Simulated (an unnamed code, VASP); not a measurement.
**SnS2 (Berndtite-2T): VASP beside the unnamed code**

Wanted: the spread between two codes on one cell, functional and k mesh. The cell is taken from a series of runs on this material, whose earlier steps may have relaxed, scaled, displaced or heated it; both programs get it as it stands.

Main program and level: unnamed code; plane waves, with VASP 6.6.1 beside it; PBE.

## 1. The structure

Symmetry: P-3m1, No. 164, trigonal system. Conventional cell: a = 3.703 Å, b = 3.703 Å, c = 6.945 Å, α = 90.00°, β = 90.00°, γ = 120.00°. Nearest to Sn lie 6 S at 2.60 Å. S has 3 Sn at 2.60 Å nearest. Farther neighbours and most contacts between anions are not listed.

## 2. The unnamed code: zone-centre phonons, PBE

The unnamed code runs on its default PAW (the set named soft_2) files.

Second derivatives magnify differences that forces hide, and they need a tight electronic threshold.

input.yaml

```yaml
crystal:
  lattice:
    - [3.7026590711, 0.0, 0.0]
    - [-1.8513295356, 3.2065968171, 0.0]
    - [0.0, 0.0, 6.9451351383]
  atoms:
    - { symbol: Sn, position: [0.0, 0.0, 0.0] }
    - { symbol: S, position: [0.3333333333, 0.6666666667, 0.2128211008] }
    - { symbol: S, position: [0.6666666667, 0.3333333333, 0.7871788992] }
kpoints:
  mp_grid: { grid: [9, 9, 4] }
hamiltonian:
  xc: pbe
scf:
  occupations: { method: fixed }
output:
  eigenvalues: true
phonons:
  method: dfpt
  qmesh: [3, 3, 1]
  temperatures: { t_max: 1000, t_step: 50 }
  qpath:
    path:
      - [[0.0, 0.0, 0.0], [0.5, 0.0, 0.0], [0.33333333, 0.33333333, 0.0], [0.0, 0.0, 0.0], [0.0, 0.0, 0.5], [0.5, 0.0, 0.5], [0.33333333, 0.33333333, 0.5], [0.0, 0.0, 0.5]]
      - [[0.5, 0.0, 0.5], [0.5, 0.0, 0.0]]
      - [[0.33333333, 0.33333333, 0.5], [0.33333333, 0.33333333, 0.0]]
    npoints: 10
```

Run with:

```bash
> dft run input.yaml --threads 8 --pin off --max-ram 14336MiB --backend cpu --events-out ev --progress --plain --runs-dir out
```

Numbers of over 12 decimals in the logs are rounded to 6 here.

The program printed:

```text
Engine: dft, x86_64-unknown-linux-gnu
Pseudopotentials: kind: paw
Pseudopotential: Sn, paw, valence charge 14, recommended cutoff 420 eV (normal), Sn.paw
Pseudopotential: S, paw, valence charge 6, recommended cutoff 420 eV (normal), S.paw
Functional definition: PBE
  parameter kappa = 0.804
  parameter beta = 0.066725
  exchange = pbe_x(kappa = kappa, mu = beta*pi^2/3)
  correlation = pbe_c(beta = beta)
Crystal: 3 atoms, lattice volume = 82.459 Å³
Basis set: ecut = 420 eV, 1607 PW (Γ), exchange–correlation on 50×50×96 points (8 copies of the dense FFT grid, shifted against one another)
Bands: 17, of which v1, the nominal top of the filled ones, is band 13 counted from 1 (12 counted from 0)
Symmetry: 12 space group operations
k-points: 43 of 324
Non-local potential: Sn, projectors of the file, l = 0: 2, l = 1: 2, l = 2: 2, l = 3: 2
Non-local potential: S, projectors of the file, l = 0: 2, l = 1: 2, l = 2: 2
PAW form: soft (Blöchl's): semilocal exchange-correlation on the pseudo side does not see the compensation charge
PAW one-centre angular grid: Sn, 590 points (default); XC on 64 Gauss nodes
PAW one-centre angular grid: S, 110 points (default); XC on 64 Gauss nodes
Initial density: superposition of atomic densities (neutral atoms: chi_scale 0, normalization atom), corrected by the library's trained network
Initial wavefunctions: pseudopotential atomic-orbital guess
Functional: x = pbe(κ = 0.804, μ = 0.219515), c = pbe(β = 0.066725)
SCF iter   1: F=—  HF=-7829.485571 eV  |F-HF|=—  |Δ(HF+E_count)|=         —  Δρ=1.38e-3  dr2=2.18e-3  ethr=1.77e-3  ⟨swp⟩=5.0  Hψ=3441  notcnv=0  defer=78
preconditioner: auto → Resta (q_TF=auto, 2.251 Å⁻¹)  ε∞=2.7  [insulator: Δε(μ)=1.601 eV  Ē_g=15.882 eV  n_scr=22 (ndim 8)  ℏωp=20.9 eV  f_vac=0.178  ε∞_Penn≈2.7]
SCF iter   2: F=—  HF=-7829.484853 eV  |F-HF|=—  |Δ(HF+E_count)|=   7.18e-4  Δρ=7.36e-4  dr2=4.03e-4  ethr=8.39e-6  ⟨swp⟩=2.3  Hψ=1714  notcnv=0  defer=84
SCF iter   3: F=—  HF=-7829.484986 eV  |F-HF|=—  |Δ(HF+E_count)|=   1.33e-4  Δρ=2.62e-4  dr2=6.46e-5  ethr=1.55e-6  ⟨swp⟩=2.0  Hψ=1379  notcnv=0  defer=83
SCF iter   4: F=—  HF=-7829.485024 eV  |F-HF|=—  |Δ(HF+E_count)|=   3.84e-5  Δρ=8.69e-5  dr2=8.55e-6  ethr=2.48e-7  ⟨swp⟩=2.0  Hψ=957  notcnv=0  defer=79
SCF iter   5: F=—  HF=-7829.485033 eV  |F-HF|=—  |Δ(HF+E_count)|=   8.86e-6  Δρ=1.90e-5  dr2=3.21e-7  ethr=3.29e-8  ⟨swp⟩=2.0  Hψ=1296  notcnv=0  defer=21
SCF iter   6: F=—  HF=-7829.485032 eV  |F-HF|=—  |Δ(HF+E_count)|=   1.26e-6  Δρ=4.62e-6  dr2=3.36e-8  ethr=1.23e-9  ⟨swp⟩=2.0  Hψ=1268  notcnv=0
SCF iter   7: F=—  HF=-7829.485032 eV  |F-HF|=—  |Δ(HF+E_count)|=   2.34e-9  Δρ=1.36e-6  dr2=1.58e-9  ethr=1.29e-10  ⟨swp⟩=2.0  Hψ=1290  notcnv=0
SCF iter   8: F=—  HF=-7829.485032 eV  |F-HF|=—  |Δ(HF+E_count)|=   3.55e-9  Δρ=2.26e-7  dr2=5.64e-11  ethr=6.08e-12  ⟨swp⟩=3.0  Hψ=1375  notcnv=0
SCF iter   9: F=-7829.485032 eV  HF=-7829.485032 eV  |F-HF|=5.46e-12  |Δ(HF+E_count)|=  2.09e-10  Δρ=3.48e-8  dr2=1.23e-12  ethr=1.00e-12  ⟨swp⟩=8.3  Hψ=4384  notcnv=0
SCF 1 converged in 9 iterations: F = -7829.485032 eV  dr2 = 1.23e-12
  greatest PAW one-centre occupation: 0.993 electrons in one spin orbital (limit 2), on the Sn atom at site 0 (counted from 0), in its partial waves of l = 2
NSCF: frozen V_eff on 43 k-points
NSCF: frozen V_eff on 95 k-points
DFPT response loops at q = (0, 0, 0) (fractional): preconditioner auto → none (the input reference at scf.mixing.eps_inf says where Resta's filter doesn't serve); β = 0.50; Broyden in place of MSR1
NSCF: frozen V_eff on 360 k-points
DFPT response loops at q = (0, 0.333333, 0) (fractional): mixed as the last ones told, above
NSCF: frozen V_eff on 342 k-points
DFPT response loops at q = (0.333333, 0.333333, 0) (fractional): mixed as the last ones told, above
SCF converged after 9 iterations
Free energy (F): -7829.485032 eV
Harris-Foulkes:  -7829.485032 eV  (|F-HF|=5.46e-12)
Internal energy: -7829.485032 eV  (E = F + TS)
E sigma→0 (E₀):  -7829.485032 eV
Fermi energy:    3.999451 eV
--- Per-component energies (eV) ---
  E_band       = -177.264487
  E_kinetic    = 399.080872
  E_local      = -2180.272605  (includes V_loc(G=0)·N_el)
  E_nonlocal   = 26.842381
  E_hartree    = 1109.851303
  E_xc         = -574.041021
  E_vxc        = -267.816386  (∫ρ·V_xc dr)
  E_paw        = -5343.120866  (= ΣΔE_a)
  E_vpaw       = -374.801340  (= ΣTr[D̂ρ^β])
  E_aug_tail   = 0.000003  (compensation charges beyond the density's cutoff)
  E_ewald      = -1267.825099
  E_smearing   = -0.000000  (= −TS)
  E_closure    = 0.000000  (closes the sum)
  Σ components = -7829.485032   (vs F -7829.485032, Δ=0.00e0)
--- Band table (eV; the first three rows and the last of 43) ---
  k-point 0: bands = [... 9 lower, 3.5325, 3.5979, 3.8886, 3.8886, 6.0592, 7.7932, 9.4170, 9.4170]
  k-point 1: bands = [... 9 lower, 3.5278, 3.5278, 3.8961, 3.8961, 6.3596, 7.7935, 9.3978, 9.3978]
  k-point 2: bands = [... 9 lower, 3.5231, 3.5231, 3.9033, 3.9033, 6.6151, 7.7916, 9.3787, 9.3787]
  k-point 42: bands = [... 9 lower, 0.5362, 0.9690, 3.5423, 3.5423, 6.7726, 9.8655, 9.8655, 11.3595]
--- Phonons (Γ-DFPT): 4 representative perturbations + reference (Σ response iterations 12) ---
  ASR residual: 1.220e-4 → 0.000e0 eV/Å²; symmetrization residual: 1.319e-5 eV/Å²
  ASR residual per site (eV/Å²): 6.76e-5 1.22e-4 1.22e-4
  Γ frequencies (cm⁻¹): 0.00 0.00 0.00 187.85 187.85 193.51 193.51 294.91 334.31
--- Phonons (arbitrary-q DFPT): 3 irreducible q on the 3×3×1 mesh ---
  q = [0.0000, 0.0000, 0.0000] (star 1, of the zone-centre solve; hermiticity 1.54e-6, symmetrization 3.28e-11): -0.00 -0.00 0.00 187.85 187.85 193.51 193.51 294.91 334.31
  q = [0.0000, 0.3333, 0.0000] (star 6, 6 solved perturbations on 180 of 324 k-point pairs; hermiticity 1.18e-6, symmetrization 8.15e-11): 55.10 82.43 144.03 174.91 222.06 245.78 266.00 285.48 300.36
  q = [0.3333, 0.3333, 0.0000] (star 2, 4 solved perturbations in 476 linear systems a pass and spin channel, the states on 171 of 324 k-point pairs; hermiticity 1.25e-6, symmetrization 1.56e-7): 70.47 137.59 137.59 224.30 233.10 233.10 264.23 286.16 286.16
  sum rule: each row above includes the acoustic sum rule's correction from the zone centre's row sums; it moved no ω² by more than (1.02 cm⁻¹)²
  mesh force constants: q→R imaginary residual 1.45e-16; ASR residual 1.220e-4 → 0.000e0 eV/Å²; symmetrization residual 1.243e-14 eV/Å²
  interpolated dispersion: 93 rows × 9 modes
  density of states and harmonic sums: on the 21×21×9 q-mesh, interpolated from the force constants of a 3×3×1 supercell (no non-analytic term)
  largest difference from the sums on the solved wave vectors: F 4.96e-2 eV, S 6.37e-5 and C_V 1.41e-5 eV/K
  zero-point energy: 0.109012 eV/cell   skipped modes (ω ≤ 0): 88, of them read as no rigid motion or as one in doubt: 85 (1.693e-1 modes/cell left out, lowest -25.23 cm⁻¹)   left out of the sums: 1.89e-2 of the cell's modes: C_V's classical limit lies that fraction below 3 k_B per atom; for a crystal, a wire or a layer, F and S can be off by more, and a phonons.interpolated_qmesh denser along its periods is the remedy for the sampling
```

Run time: 20 s. Hardware: 8 threads of Intel Xeon 6975P-C (Granite Rapids), shared host; peak memory 1 GiB.

[end of part 1 of 2]

[Lines on the potential files, build, host, timing and source positions are cut from VASP's logs without a mark.]

[Logs are printed without paths, hosts, clocks, repeated set-up lines and the standing remarks that a program may print on its own settings, such as how far it seeks lower states.]

[Hosts, paths, dates, database ids (printed as entryN), source tags and the programs' standing remarks are cut or masked in the printed files.]

[VASP runs that did not converge can be left out without a line of their own.]
